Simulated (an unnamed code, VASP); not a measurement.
# Cross-check of CuO (Tenorite) between VASP and the unnamed code

One calculation is typed for both programs; each brings its own data sets and cutoff. How far apart do they land?

Method: plane waves, with VASP 6.6.1 beside it; single point at PBEsol and single point at LDA, in the unnamed code.

**1. Starting point**

The structure is monoclinic, space group C2/c (No. 15). The conventional cell has a = 4.683 Å, b = 3.421 Å, c = 5.129 Å, α = 90.00°, β = 99.57°, γ = 90.00°. Cu has 4 O at 1.95 to 1.96 Å nearest. Nearest to O lie 4 Cu at 1.95 to 1.96 Å. Farther neighbours and most contacts between anions are not listed.

**2. VASP: single point, PBEsol**

A single point gives forces, pressure and levels at one fixed geometry, so differences don't come from the geometry; what else differs is listed under the comparison.

Lines of VASP's logs that name or quote its potential files are left out.

The input, INCAR:

```
SYSTEM = CuO
PREC = Accurate
ENCUT = 520
EDIFF = 1E-05
NELM = 100
ISMEAR = 0
SIGMA = 0.05
LREAL = .FALSE.
ALGO = Normal
GGA = PS
NBANDS = 25
ISPIN = 2
MAGMOM = 0.6 -0.6 0 0
LASPH = .TRUE.
LMAXMIX = 4
LORBIT = 11
LWAVE = .FALSE.
LCHARG = .FALSE.
KPAR = 8
```

The input, POSCAR:

```
CuO
1.0
    2.3416500000     -1.7104000000      0.0000000000
    2.3416500000      1.7104000000      0.0000000000
   -0.8525105176      0.0000000000      5.0580599223
Cu O
2 2
Direct
    0.5000000000      0.0000000000      0.5000000000
    0.0000000000      0.5000000000      0.0000000000
    0.4179000000      0.5821000000      0.7500000000
    0.5821000000      0.4179000000      0.2500000000
```

The input, KPOINTS:

```
Automatic mesh
0
Gamma
8 8 4
0 0 0
```

PAW data sets: Cu and O (PBE family, release 64).

Command:

```
$ mpirun -np 8 vasp_std
```

Numbers of over 12 decimals in the logs are rounded to 6 here.

What it wrote:

```text
[banner, memory and clock lines left out]
running    8 mpi-ranks, on    1 nodes
 distrk:  each k-point on    1 cores,    8 groups
 distr:  one band on    1 cores,    1 groups

 POSCAR found type information on POSCAR CuO
 POSCAR found :  2 types and       4 ions
|                                                                             |
|           W    W    AA    RRRRR   N    N  II  N    N   GGGG   !!!           |
|           W    W   A  A   R    R  NN   N  II  NN   N  G    G  !!!           |
|           W    W  A    A  R    R  N N  N  II  N N  N  G       !!!           |
|           W WW W  AAAAAA  RRRRR   N  N N  II  N  N N  G  GGG   !            |
|           WW  WW  A    A  R   R   N   NN  II  N   NN  G    G                |
|           W    W  A    A  R    R  N    N  II  N    N   GGGG   !!!           |
|                                                                             |
|     For optimal performance we recommend to set                             |
|       NCORE = 2 up to number-of-cores-per-socket                            |
|     NCORE specifies how many cores store one orbital (NPAR=cpu/NCORE).      |
|     This setting can greatly improve the performance of VASP for DFT.       |
|     The default, NCORE=1 might be grossly inefficient on modern             |
|     multi-core architectures or massively parallel machines. Do your        |
|     Unfortunately you need to use the default for GW and RPA                |
|     calculations (for HF NCORE is supported but not extensively tested      |
|     yet).                                                                   |
|                                                                             |

|                                                                             |
|               ----> ADVICE to this user running VASP <----                  |
|                                                                             |
|     You enforced a specific xc type in the INCAR file but a different       |
|     [... a line on the potential file left out ...]
|     I HOPE YOU KNOW WHAT YOU ARE DOING!                                     |
|                                                                             |

 LDA part: xc-table for (Slater+PW92), standard interpolation
 POSCAR, INCAR and KPOINTS ok, starting setup
 FFT: planning ... GRIDC
 FFT: planning ... GRID_SOFT
 FFT: planning ... GRID
 WAVECAR not read
 entering main loop
       N       E                     dE             d eps       ncg     rms          rms(c)
DAV:   1     0.287415754106E+03    0.28742E+03   -0.16452E+04  8393   0.217E+03
DAV:   2     0.803187361834E+01   -0.27938E+03   -0.25744E+03  7981   0.394E+02
DAV:   3    -0.261799313949E+02   -0.34212E+02   -0.32280E+02  9586   0.153E+02
DAV:   4    -0.273121526039E+02   -0.11322E+01   -0.11265E+01  9635   0.296E+01
DAV:   5    -0.273339577544E+02   -0.21805E-01   -0.21794E-01 10092   0.366E+00    0.178E+01
DAV:   6    -0.244667293374E+02    0.28672E+01   -0.38150E+01 10754   0.158E+02    0.148E+01
DAV:   7    -0.212617757102E+02    0.32050E+01   -0.99017E+00  9457   0.116E+02    0.266E+00
DAV:   8    -0.213692060455E+02   -0.10743E+00   -0.16238E+00  8696   0.963E+00    0.137E+00
DAV:   9    -0.213429076871E+02    0.26298E-01   -0.11866E-01 12816   0.508E+00    0.352E-01
DAV:  10    -0.213442183568E+02   -0.13107E-02   -0.84288E-03 11015   0.125E+00    0.231E-01
DAV:  11    -0.213442602129E+02   -0.41856E-04   -0.24731E-03 12297   0.654E-01    0.130E-01
DAV:  12    -0.213446755273E+02   -0.41531E-03   -0.33963E-03 12407   0.103E+00    0.101E-01
DAV:  13    -0.213447749482E+02   -0.99421E-04   -0.18994E-03 12030   0.586E-01    0.509E-02
DAV:  14    -0.213448064816E+02   -0.31533E-04   -0.25385E-04 11615   0.203E-01    0.354E-02
DAV:  15    -0.213448301875E+02   -0.23706E-04   -0.25990E-04  5618   0.230E-01    0.176E-02
DAV:  16    -0.213448408717E+02   -0.10684E-04   -0.15243E-04  4264   0.171E-01    0.106E-02
DAV:  17    -0.213448447491E+02   -0.38774E-05   -0.78814E-05  4269   0.115E-01
   1 F= -.21344845E+02 E0= -.21343368E+02  d E =-.295326E-02  mag=    -0.0000
```

From OUTCAR (step 2):

```text
ion  position               nearest neighbor table
   1  0.500  0.000  0.500-   3 1.95   4 1.95   4 1.96   3 1.96
   2  0.000  0.500  0.000-   4 1.95   3 1.95   4 1.96   3 1.96
   3  0.418  0.582  0.750-   2 1.95   1 1.95   2 1.96   1 1.96
   4  0.582  0.418  0.250-   1 1.95   2 1.95   2 1.96   1 1.96

  LATTYP: Found a base centered monoclinic cell.
 ALAT       =     4.6833000000
 B/A-ratio  =     0.7304251276
 C/A-ratio  =     1.0952533470
 COS(beta)  =    -0.1662008261

 Subroutine GETGRP returns: Found  4 space group operations
 (whereof  2 operations were pure point group operations)

The static configuration has the point symmetry S_2 .
 The point group associated with its full space group is C_2h.

 Found     78 irreducible k-points:

   k-points           NKPTS =     78   k-points in BZ     NKDIM =     78   number of bands    NBANDS=     25

   dimension x,y,z NGX =    24 NGY =   24 NGZ =   40
   dimension x,y,z NGXF=    48 NGYF=   48 NGZF=   80

   ENCUT  =  520.0 eV  38.22 Ry    6.18 a.u.   5.39  5.39  9.54*2*pi/ulx,y,z

   NELECT =      34.0000    total number of electrons

 k-points in reciprocal lattice and weights: Automatic mesh
   0.00000000  0.00000000  0.00000000       0.004
   0.12500000 -0.00000000  0.00000000       0.016
   0.25000000 -0.00000000  0.00000000       0.016
   0.37500000  0.00000000  0.00000000       0.016
   0.50000000 -0.00000000  0.00000000       0.008
   0.12500000  0.12500000  0.00000000       0.008
   0.25000000  0.12500000  0.00000000       0.016
   0.37500000  0.12500000  0.00000000       0.016
   0.50000000  0.12500000  0.00000000       0.016
[...]
-0.37500000  0.37500000  0.50000000       0.008
   0.50000000  0.50000000  0.50000000       0.004

 average (electrostatic) potential at core
       1 -65.4459       2 -65.4459       3 -70.3785       4 -70.3785

 E-fermi :   5.5685

 spin component 1
 k-point     1 :       0.0000    0.0000    0.0000
  band No.  band energies     occupation
    ...
     12       2.9450      1.00000
     13       3.1749      1.00000
     14       3.3502      1.00000
     15       3.4059      1.00000
     16       3.9167      1.00000
     17       5.7773      0.00000
     18       6.5029      0.00000
     19       7.2299      0.00000
     20      11.4681      0.00000
     21      13.6819      0.00000
    ...

 k-point     2 :       0.1250   -0.0000    0.0000
  band No.  band energies     occupation
    ...
     12       3.2051      1.00000
     13       3.3589      1.00000
     14       3.4535      1.00000
     15       3.4758      1.00000
     16       3.9153      1.00000
     17       5.6202      0.07163
     18       6.3583      0.00000
     19       7.8257      0.00000
     20      12.1457      0.00000
     21      13.3052      0.00000
    ...

 k-point     3 :       0.2500   -0.0000    0.0000
  band No.  band energies     occupation
    ...
     13       3.3635      1.00000
     14       3.7488      1.00000
     15       3.7590      1.00000
     16       3.9232      1.00000
     17       5.4671      0.99793
     18       6.1460      0.00000
     19       9.1248      0.00000
     20      12.2721      0.00000
     21      13.6335      0.00000
     22      15.5191      0.00000
    ...

 k-point     4 :       0.3750    0.0000    0.0000
  band No.  band energies     occupation
    ...
     13       3.4835      1.00000
     14       3.8997      1.00000
     15       3.9293      1.00000
     16       4.0676      1.00000
     17       5.5239      0.89613
     18       5.9380      0.00000
     19      10.3798      0.00000
     20      11.2092      0.00000
     21      13.6841      0.00000
     22      15.2683      0.00000
    ...

 k-point     5 :       0.5000   -0.0000    0.0000
  band No.  band energies     occupation
    ...
     13       3.5266      1.00000
     14       3.9701      1.00000
     15       4.0637      1.00000
     16       4.1559      1.00000
     17       5.5568      0.62966
     18       5.8082      0.00000
     19      10.3380      0.00000
     20      11.7819      0.00000
     21      12.4777      0.00000
     22      16.5858      0.00000
    ...

 k-point     6 :       0.1250    0.1250    0.0000
  band No.  band energies     occupation
    ...
     12       3.1438      1.00000
     13       3.3879      1.00000
     14       3.6572      1.00000
     15       3.7175      1.00000
     16       3.8626      1.00000
     17       5.7465      0.00000
     18       6.0113      0.00000
     19       8.0887      0.00000
     20      12.3710      0.00000
     21      13.2429      0.00000
    ...

  Total       -0.6028218      0.0269931     -0.9857443      0.0000000      0.0000000     -0.1321278
  in kB      -23.8377850      1.0674076    -38.9799449      0.0000000      0.0000000     -5.2248186
  external PRESSURE =     -20.5834407 kB  Pullay stress =       0.0000000 kB

  energy-cutoff  :      520.00
  volume of cell :       40.52
      direct lattice vectors                 reciprocal lattice vectors
     2.341650000 -1.710400000  0.000000000     0.213524651 -0.292329280  0.035988504
     2.341650000  1.710400000  0.000000000     0.213524651  0.292329280  0.035988504
    -0.852510518  0.000000000  5.058059922     0.000000000  0.000000000  0.197704261

 POSITION                                       TOTAL-FORCE (eV/Angst)
 -----------------------------------------------------------------------------------
      0.74457     -0.85520      2.52903         0.000000      0.000000      0.000000
      1.17083      0.85520      0.00000         0.000000      0.000000      0.000000
      1.70227      0.28085      3.79354        -0.000000     -0.336142     -0.000000
      2.12852     -0.28085      1.26451         0.000000      0.336142      0.000000
 -----------------------------------------------------------------------------------
    total drift:                               -0.000000      0.000000     -0.000000

  FREE ENERGIE OF THE ION-ELECTRON SYSTEM (eV)
  ---------------------------------------------------
  free  energy   TOTEN  =       -21.3448447491 eV

  energy  without entropy=      -21.3418914854  energy(sigma->0) =      -21.34336812

 total charge
# of ion       s       p       d       tot
------------------------------------------
    1        0.385   0.394   9.139   9.917
    2        0.385   0.394   9.139   9.917
    3        1.572   3.361   0.000   4.933
    4        1.572   3.361   0.000   4.933
--------------------------------------------------
tot          3.912   7.510  18.278  29.700

 magnetization (x)
# of ion       s       p       d       tot
------------------------------------------
    1       -0.000  -0.000   0.001   0.001
    2        0.000   0.000  -0.001  -0.001
    3        0.000   0.000   0.000   0.000
    4        0.000   0.000   0.000   0.000
--------------------------------------------------
tot          0.000   0.000   0.000   0.000

[... 5 further parts left out ...]
```

The moments of the start collapse, so the state is non-magnetic; other starts or orders were not tried. The k-mesh is coarse for a metal. Oxides and halides of Cu are often magnetic insulators, and a metal at this level, without U or exact exchange, may be an artefact.

(Part 1 of 3 ends here.)

[Lines on the potential files, build, host, timing and source positions are cut from VASP's logs without a mark.]

[Logs are printed without paths, hosts, clocks, repeated set-up lines and the standing remarks that a program may print on its own settings, such as how far it seeks lower states.]

[Hosts, paths, dates, database ids (printed as entryN), source tags and the programs' standing remarks are cut or masked in the printed files.]
